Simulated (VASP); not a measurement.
# LiPb (R-3m) in VASP: a series of runs

One crystal, LiPb, is run at these levels: PBEsol; tasks: single point.

All numbers are computed with VASP 6.6.1; they aren't measurements. Logs are shortened: lines on timing, memory, paths and dates and some standing lists are left out, and cuts for length are marked.

### Step 1. The cell of the first run

It takes space group R-3m (No. 166, trigonal). The conventional cell has a = 4.987 Å, b = 4.987 Å, c = 6.281 Å, α = 90.00°, β = 90.00°, γ = 120.00°. Around Li (site symmetry -3m) lie 8 Pb at 3.06 to 3.14 Å. Pb (site symmetry -3m) has 8 Li at 3.06 to 3.14 Å as nearest neighbours.

### Step 2. Single point, PBEsol (strain +0.000 along x and y, +0.015 along z, atoms carried along)

The input, INCAR:

```
SYSTEM = LiPb
PREC = Accurate
ENCUT = 520
EDIFF = 1E-7
ISMEAR = 0
SIGMA = 0.15
LREAL = .False.
LASPH = .True.
NELM = 100
ALGO = Normal
ISIF = 2
LWAVE = .False.
LCHARG = .False.
GGA = PS
NBANDS = 16
```

The input, KPOINTS:

```
Automatic mesh
0
Gamma
  12 12 12
  0 0 0
```

The input, POSCAR:

```
LiPb
1.0
    2.4935002839      1.4396230601      2.0936100500
   -2.4935002839      1.4396230601      2.0936100500
    0.0000000000     -2.8792461203      2.0936100500
Li Pb
1 1
Direct
    0.5000000000      0.5000000000      0.5000000000
    0.0000000000      0.0000000000      0.0000000000
```

Potentials or basis: VASP PAW PBE potentials, release 64 (Li_sv, Pb_d).

On the command line:

```sh
cat potpaw_PBE.64/Li_sv/POTCAR potpaw_PBE.64/Pb_d/POTCAR > POTCAR
mpirun -np 1 vasp_std > vasp.out
```

OUTCAR:

```text
SYSTEM = LiPb
   PREC = Accurate
   ENCUT = 520
   EDIFF = 1E-7
   ISMEAR = 0
   LREAL = .False.
   LASPH = .True.
   NELM = 100
   ISIF = 2
   GGA = PS

 ion  position               nearest neighbor table
   1  0.500  0.500  0.500-   2 3.06   2 3.06   2 3.06   2 3.06   2 3.06   2 3.06   2 3.14   2 3.14

   2  0.000  0.000  0.000-   1 3.06   1 3.06   1 3.06   1 3.06   1 3.06   1 3.06   1 3.14   1 3.14

  LATTYP: Found a trigonal (rhomboedric) cell.
 ALAT       =     3.5599524242
 COS(alpha) =     0.0187934207

  Lattice vectors:

 A1 = (   2.4935002839,   1.4396230601,   2.0936100500)
 A2 = (  -2.4935002839,   1.4396230601,   2.0936100500)
 A3 = (   0.0000000000,  -2.8792461203,   2.0936100500)

Analysis of symmetry for initial positions (statically):
=====================================================================
 Subroutine PRICEL returns:
 Original cell was already a primitive cell.

 Routine SETGRP: Setting up the symmetry group for a
 trigonal (rhombohedral) supercell.

 Subroutine GETGRP returns: Found 12 space group operations
 (whereof 12 operations were pure point group operations)
 out of a pool of 12 trial point group operations.

The static configuration has the point symmetry D_3d.

Analysis of symmetry for dynamics (positions and initial velocities):
=====================================================================
 Subroutine PRICEL returns:
 Original cell was already a primitive cell.

 Routine SETGRP: Setting up the symmetry group for a
 trigonal (rhombohedral) supercell.

 Subroutine GETGRP returns: Found 12 space group operations
 (whereof 12 operations were pure point group operations)
 out of a pool of 12 trial point group operations.

The dynamic configuration has the point symmetry D_3d.

 Subroutine INISYM returns: Found 12 space group operations
 (whereof 12 operations are pure point group operations),
 and found     1 'primitive' translations

----------------------------------------------------------------------------------------

                                     Primitive cell

  volume of cell :      45.0926

  direct lattice vectors                    reciprocal lattice vectors
     2.493500284  1.439623060  2.093610050     0.200521333  0.115771045  0.159214622
    -2.493500284  1.439623060  2.093610050    -0.200521333  0.115771045  0.159214622
     0.000000000 -2.879246120  2.093610050     0.000000000 -0.231542091  0.159214622

  length of vectors
     3.559952424  3.559952424  3.559952424     0.281000064  0.281000064  0.281000064

  position of ions in fractional coordinates (direct lattice)
     0.500000000  0.500000000  0.500000000
     0.000000000  0.000000000  0.000000000

  ion indices of the primitive-cell ions
   primitive index   ion index
                 1           1
                 2           2

----------------------------------------------------------------------------------------

 KPOINTS: Automatic mesh

Automatic generation of k-mesh.
 Grid dimensions read from file:
 generate k-points for:   12   12   12

 Generating k-lattice:

  Cartesian coordinates                     Fractional coordinates (reciprocal lattice)
     0.016710111  0.009647587  0.013267885     0.083333333  0.000000000  0.000000000
    -0.016710111  0.009647587  0.013267885     0.000000000  0.083333333  0.000000000
     0.000000000 -0.019295174  0.013267885     0.000000000  0.000000000  0.083333333

  Length of vectors
     0.023416672  0.023416672  0.023416672

  Shift w.r.t. Gamma in fractional coordinates (k-lattice)
     0.000000000  0.000000000  0.000000000

 Subroutine IBZKPT returns following result:
 ===========================================

 Found    189 irreducible k-points:

 Following reciprocal coordinates:
            Coordinates               Weight
  0.000000  0.000000  0.000000      1.000000
  0.083333 -0.000000  0.000000      6.000000
  0.166667 -0.000000 -0.000000      6.000000
  0.250000 -0.000000  0.000000      6.000000
  0.333333 -0.000000  0.000000      6.000000
  0.416667  0.000000  0.000000      6.000000
[... 16 lines left out ...]
  0.500000  0.166667  0.000000     12.000000
 -0.416667  0.166667 -0.000000     12.000000
 [... further k-points ...]
   k-points           NKPTS =    189   k-points in BZ     NKDIM =    189   number of bands    NBANDS=     16
   number of dos      NEDOS =    301   number of ions     NIONS =      2
   total plane-waves  NPLWV =  21952
   dimension x,y,z NGX =    28 NGY =   28 NGZ =   28
   dimension x,y,z NGXF=    56 NGYF=   56 NGZF=   56
   ions per type =               1   1
   NGX,Y,Z   is equivalent  to a cutoff of  13.08, 13.08, 13.08 a.u.
   NGXF,Y,Z  is equivalent  to a cutoff of  26.15, 26.15, 26.15 a.u.
 SYSTEM =  LiPb
   PREC   = accura    normal or accurate (medium, high low for compatibility)
   ISTART =      0    job   : 0-new  1-cont  2-samecut
   ICHARG =      2    charge: 1-file 2-atom 10-const
   ISPIN  =      1    spin polarized calculation?
[... 116 lines left out ...]
      6     -11.3019      2.00000
[... 8 lines left out ...]
     15      15.3014      0.00000
     16      15.9656      0.00000

 k-point     6 :       0.4167    0.0000    0.0000
  band No.  band energies     occupation
      1     -40.7477      2.00000
      2     -11.5261      2.00000
      3     -11.3769      2.00000
      4     -11.3738      2.00000
      5     -11.3450      2.00000
      6     -11.3007      2.00000
[... 8 lines left out ...]
     15      14.8845      0.00000
     16      15.0399      0.00000

 k-point     7 :       0.5000   -0.0000    0.0000
  band No.  band energies     occupation
      1     -40.7476      2.00000
      2     -11.5252      2.00000
      3     -11.3818      2.00000
      4     -11.3785      2.00000
      5     -11.3316      2.00000
      6     -11.3002      2.00000
[... 8 lines left out ...]
     15      14.5587      0.00000
     16      14.7323      0.00000

 k-point     8 :       0.0833    0.0833    0.0000
  band No.  band energies     occupation
      1     -40.7487      2.00000
      2     -11.5304      2.00000
      3     -11.5170      2.00000
      4     -11.3176      2.00000
      5     -11.3124      2.00000
      6     -11.3097      2.00000
[... 8 lines left out ...]
     15      17.1372      0.00000
     16      17.5202      0.00000

 k-point     9 :       0.1667    0.0833   -0.0000
  band No.  band energies     occupation
      1     -40.7485      2.00000
      2     -11.5254      2.00000
      3     -11.4810      2.00000
      4     -11.3313      2.00000
      5     -11.3244      2.00000
      6     -11.3099      2.00000
[... 8 lines left out ...]
     15      16.2930      0.00000
     16      17.0108      0.00000
[... 172 lines left out ...]
 k-point    19 :       0.1667    0.1667   -0.0000
  band No.  band energies     occupation
      1     -40.7483      2.00000
      2     -11.5084      2.00000
      3     -11.4564      2.00000
      4     -11.3458      2.00000
      5     -11.3236      2.00000
      6     -11.3228      2.00000
[... 8 lines left out ...]
     15      15.9481      0.00000
     16      16.5844      0.00000

 k-point    20 :       0.2500    0.1667    0.0000
  band No.  band energies     occupation
      1     -40.7480      2.00000
      2     -11.4990      2.00000
      3     -11.4094      2.00000
      4     -11.3655      2.00000
      5     -11.3413      2.00000
      6     -11.3214      2.00000
[... 8 lines left out ...]
     15      15.9430      0.00000
     16      16.5950      0.00000

 k-point    21 :       0.3333    0.1667   -0.0000
  band No.  band energies     occupation
      1     -40.7476      2.00000
      2     -11.4937      2.00000
      3     -11.3853      2.00000
      4     -11.3607      2.00000
      5     -11.3569      2.00000
      6     -11.3196      2.00000
[... 8 lines left out ...]
     15      15.5504      0.00000
     16      18.2924      0.00000

 k-point    22 :       0.4167    0.1667    0.0000
  band No.  band energies     occupation
      1     -40.7474      2.00000
      2     -11.4905      2.00000
      3     -11.3993      2.00000
      4     -11.3725      2.00000
      5     -11.3217      2.00000
      6     -11.3173      2.00000
[... 8 lines left out ...]
     15      15.7298      0.00000
     16      17.5298      0.00000

 k-point    23 :       0.5000    0.1667    0.0000
  band No.  band energies     occupation
      1     -40.7473      2.00000
      2     -11.4894      2.00000
      3     -11.4042      2.00000
      4     -11.3773      2.00000
      5     -11.3182      2.00000
      6     -11.3066      2.00000
[... 8 lines left out ...]
     15      16.2941      0.00000
     16      16.7527      0.00000

 k-point    24 :      -0.4167    0.1667   -0.0000
  band No.  band energies     occupation
      1     -40.7474      2.00000
      2     -11.4905      2.00000
      3     -11.3986      2.00000
      4     -11.3727      2.00000
      5     -11.3220      2.00000
      6     -11.3174      2.00000
[... 8 lines left out ...]
     15      16.0418      0.00000
     16      17.0601      0.00000

 [... further k-points ...]

------------------------ aborting loop because EDIFF is reached ----------------------------------------

  FORCE on cell =-STRESS in cart. coord.  units (eV):
  Direction    XX          YY          ZZ          XY          YZ          ZX
  --------------------------------------------------------------------------------------
  -------------------------------------------------------------------------------------
  Total       -0.2857095     -0.2857095     -0.5400537      0.0000000      0.0000000     -0.0000000
  in kB      -10.1514964    -10.1514964    -19.1885556      0.0000000      0.0000000     -0.0000000
  external PRESSURE =     -13.1638495 kB  Pullay stress =       0.0000000 kB

 VOLUME and BASIS-vectors are now :
 -----------------------------------------------------------------------------
  energy-cutoff  :      520.00
  volume of cell :       45.09
      direct lattice vectors                 reciprocal lattice vectors
     2.493500284  1.439623060  2.093610050     0.200521333  0.115771045  0.159214622
    -2.493500284  1.439623060  2.093610050    -0.200521333  0.115771045  0.159214622
     0.000000000 -2.879246120  2.093610050     0.000000000 -0.231542091  0.159214622

 POSITION                                       TOTAL-FORCE (eV/Angst)
 -----------------------------------------------------------------------------------
      0.00000     -0.00000      3.14042         0.000000      0.000000     -0.000000
      0.00000      0.00000      0.00000        -0.000000     -0.000000      0.000000
 -----------------------------------------------------------------------------------
    total drift:                               -0.000000     -0.000000      0.000000

  FREE ENERGIE OF THE ION-ELECTRON SYSTEM (eV)
  ---------------------------------------------------
  free  energy   TOTEN  =        -6.5404052070 eV

  energy  without entropy=       -6.5305973322  energy(sigma->0) =       -6.53550127
```

Wall time 99 s (1 thread of AMD EPYC 7R43 (Zen 3), shared host); peak memory 0.21 GiB.

Results:

```
Free energy            : -6.5404 eV
Band gap on the k mesh : none (metal or under the smearing width)
```

Caveat: the cutoff is under 1.25 times the usual one of these potentials, so pressure, stress and relaxed cells hold a basis-set (Pulay) error; the PAW data sets were made with another functional, which shifts forces and pressure a little.

### Step 3. Single point, PBEsol (strain +0.015 along x and y, -0.015 along z, atoms carried along)

The input, INCAR:

```
ALGO = Normal
EDIFF = 1E-6
ENCUT = 520
GGA = PS
ISIF = 2
ISMEAR = 0
LASPH = True
LCHARG = True
LELF = True
LREAL = False
LVHAR = True
LWAVE = False
NBANDS = 16
NELM = 100
PREC = Accurate
SIGMA = 0.15
```

The input, KPOINTS:

```
k-points
0
Gamma
  12 12 12
```

The input, POSCAR:

```
LiPb
1.0
    2.5309027882      1.4612174060      2.0317299500
   -2.5309027882      1.4612174060      2.0317299500
    0.0000000000     -2.9224348121      2.0317299500
Li Pb
1 1
Direct
    0.5000000000      0.5000000000      0.5000000000
    0.0000000000      0.0000000000      0.0000000000
```

Potentials or basis: VASP PAW PBE potentials, release 64 (Li_sv, Pb_d).

On the command line:

```sh
cat potpaw_PBE.64/Li_sv/POTCAR potpaw_PBE.64/Pb_d/POTCAR > POTCAR
mpirun -np 1 vasp_std > vasp.out
```

It took 94 s on 1 thread of AMD EPYC 7R43 (Zen 3), shared host; peak memory 0.22 GiB.

Results (log left out):

```yaml
Free_energy: -6.5419 eV
Band_gap_on_the_k_mesh: none (metal or under the smearing width)
```

Levels at points of the mesh, in eV from the Fermi level:
| k point | band 6 | band 7 | band 8 | band 9 | band 10 | band 11 | band 12 | band 13 |
| --- | --- | --- | --- | --- | --- | --- | --- | --- |
| (0.00, 0.00, 0.00) | -16.58 | -10.44 | 2.15 | 2.27 | 2.27 | 5.28 | 6.38 | 6.38 |
| (0.50, 0.00, 0.00) | -16.58 | -8.97 | -3.92 | 4.46 | 4.52 | 5.80 | 7.22 | 7.26 |
| (0.50, 0.50, 0.00) | -16.46 | -7.34 | -2.76 | -2.68 | 2.24 | 6.27 | 8.31 | 8.80 |
| (0.50, 0.50, 0.50) | -16.46 | -5.85 | -0.64 | -0.64 | -0.51 | 2.45 | 2.45 | 2.59 |

Caveat: the cutoff is under 1.25 times the usual one of these potentials, so pressure, stress and relaxed cells hold a basis-set (Pulay) error; the PAW data sets were made with another functional, which shifts forces and pressure a little.

### Step 4. Single point, PBEsol (strain +0.000 along x and y, +0.030 along z, atoms carried along)

The input, INCAR:

```
PREC = Accurate ; ENCUT = 520
EDIFF = 1E-7 ; ISMEAR = 0
SIGMA = 0.15 ; LREAL = F
LASPH = T ; NELM = 80
ALGO = Normal ; ISIF = 2
LWAVE = F ; LCHARG = F
GGA = PS ; NBANDS = 16
```

The input, KPOINTS:

```
regular mesh
0
Gamma
  12 12 12
```

The input, POSCAR:

```
LiPb
1.0
    2.4935002839      1.4396230601      2.1245501000
   -2.4935002839      1.4396230601      2.1245501000
    0.0000000000     -2.8792461203      2.1245501000
Li Pb
1 1
Direct
    0.5000000000      0.5000000000      0.5000000000
    0.0000000000      0.0000000000      0.0000000000
```

On the command line:

```sh
cat potpaw_PBE.64/Li_sv/POTCAR potpaw_PBE.64/Pb_d/POTCAR > POTCAR
mpirun -np 1 vasp_std > vasp.out
```

It took 1.7 min on 1 thread of AMD EPYC 7R43 (Zen 3), shared host; peak memory 0.22 GiB.

The run converged. Its results:

```yaml
Free_energy: -6.5316 eV
Band_gap_on_the_k_mesh: none (metal or under the smearing width)
```

Levels at points of the mesh, in eV from the Fermi level:
```tsv
k point	band 7	band 8	band 9	band 10	band 11	band 12
(0.00, 0.00, 0.00)	-10.36	2.13	2.13	2.43	5.16	6.36
(0.50, 0.00, 0.00)	-8.92	-3.85	4.34	4.50	5.69	7.09
(0.50, 0.50, 0.00)	-7.34	-2.76	-2.56	2.24	6.07	8.18
(0.50, 0.50, 0.50)	-5.90	-0.79	-0.46	-0.46	2.31	2.62
```

Caveat: the cutoff is under 1.25 times the usual one of these potentials, so pressure, stress and relaxed cells hold a basis-set (Pulay) error; the PAW data sets were made with another functional, which shifts forces and pressure a little. Spin-orbit coupling is left out, which matters for the levels of Pb.

### Step 5. Single point, PBEsol (strain +0.030 along x and y, -0.030 along z, atoms carried along)

The input, INCAR:

```
SYSTEM = LiPb
ALGO     = Normal         ! electronic algorithm
EDIFF    = 1E-7           ! SCF threshold, eV
ENCUT    = 520            ! plane-wave cutoff, eV
GGA      = PS             ! functional
ISIF     = 2              ! what is computed and relaxed
ISMEAR   = 0              ! smearing method
LASPH    = .TRUE.         ! aspherical terms in the spheres
LCHARG   = .TRUE.         ! write CHGCAR
LELF     = .TRUE.         ! ELF
LREAL    = .FALSE.        ! projectors in reciprocal space
LVHAR    = .TRUE.       
LWAVE    = .FALSE.        ! write WAVECAR
NBANDS   = 16             ! bands
NELM     = 100            ! most SCF steps
PREC     = Accurate       ! precision mode
SIGMA    = 0.15           ! smearing width, eV
```

The input, KPOINTS:

```
k-points
0
G
  12 12 12
  0 0 0
```

The input, POSCAR:

```
LiPb
1.0
    2.5683052924      1.4828117519      2.0007899000
   -2.5683052924      1.4828117519      2.0007899000
    0.0000000000     -2.9656235039      2.0007899000
Li Pb
1 1
Direct
    0.5000000000      0.5000000000      0.5000000000
    0.0000000000      0.0000000000      0.0000000000
```

On the command line:

```sh
cat potpaw_PBE.64/Li_sv/POTCAR potpaw_PBE.64/Pb_d/POTCAR > POTCAR
mpirun -np 1 vasp_std > vasp.out
```

It took 1.7 min on 1 thread of AMD EPYC 7R43 (Zen 3), shared host; peak memory 0.22 GiB.

It converged, with:

```
Free energy            : -6.5299 eV
Band gap on the k mesh : none (metal or under the smearing width)
```

Levels at points of the mesh, in eV from the Fermi level:
| k point | band 6 | band 7 | band 8 | band 9 | band 10 | band 11 | band 12 | band 13 |
| --- | --- | --- | --- | --- | --- | --- | --- | --- |
| (0.00, 0.00, 0.00) | -16.57 | -10.37 | 2.00 | 2.34 | 2.34 | 5.17 | 6.36 | 6.36 |
| (0.50, 0.00, 0.00) | -16.57 | -8.93 | -3.86 | 4.33 | 4.50 | 5.67 | 7.20 | 7.23 |
| (0.50, 0.50, 0.00) | -16.46 | -7.35 | -2.78 | -2.55 | 2.24 | 6.08 | 8.10 | 8.69 |
| (0.50, 0.50, 0.50) | -16.46 | -5.90 | -0.69 | -0.69 | -0.35 | 2.38 | 2.38 | 2.79 |

Caveat: the cutoff is under 1.25 times the usual one of these potentials, so pressure, stress and relaxed cells hold a basis-set (Pulay) error; the PAW data sets were made with another functional, which shifts forces and pressure a little. Spin-orbit coupling is left out, which matters for the levels of Pb.

### Step 6. Summary

| cell | gap on the mesh (eV) |
| --- | --- |
| strain +0.000 along x and y, +0.015 along z, atoms carried along | none |
| strain +0.015 along x and y, -0.015 along z, atoms carried along | none |
| strain +0.000 along x and y, +0.030 along z, atoms carried along | none |
| strain +0.030 along x and y, -0.030 along z, atoms carried along | none |

Alike in all rows: task single point; level PBEsol; potentials or basis VASP PAW PBE potentials, release 64 (Li_sv, Pb_d); no spin polarisation; k mesh 12 × 12 × 12; cutoff (eV) 520; smearing gaussian 0.15 eV.

Caveats: the cutoff is under 1.25 times the usual one of these potentials, so pressure, stress and relaxed cells hold a basis-set (Pulay) error; the PAW data sets were made with another functional, which shifts forces and pressure a little.

Absolute energies hang on the potentials; compare differences alone.
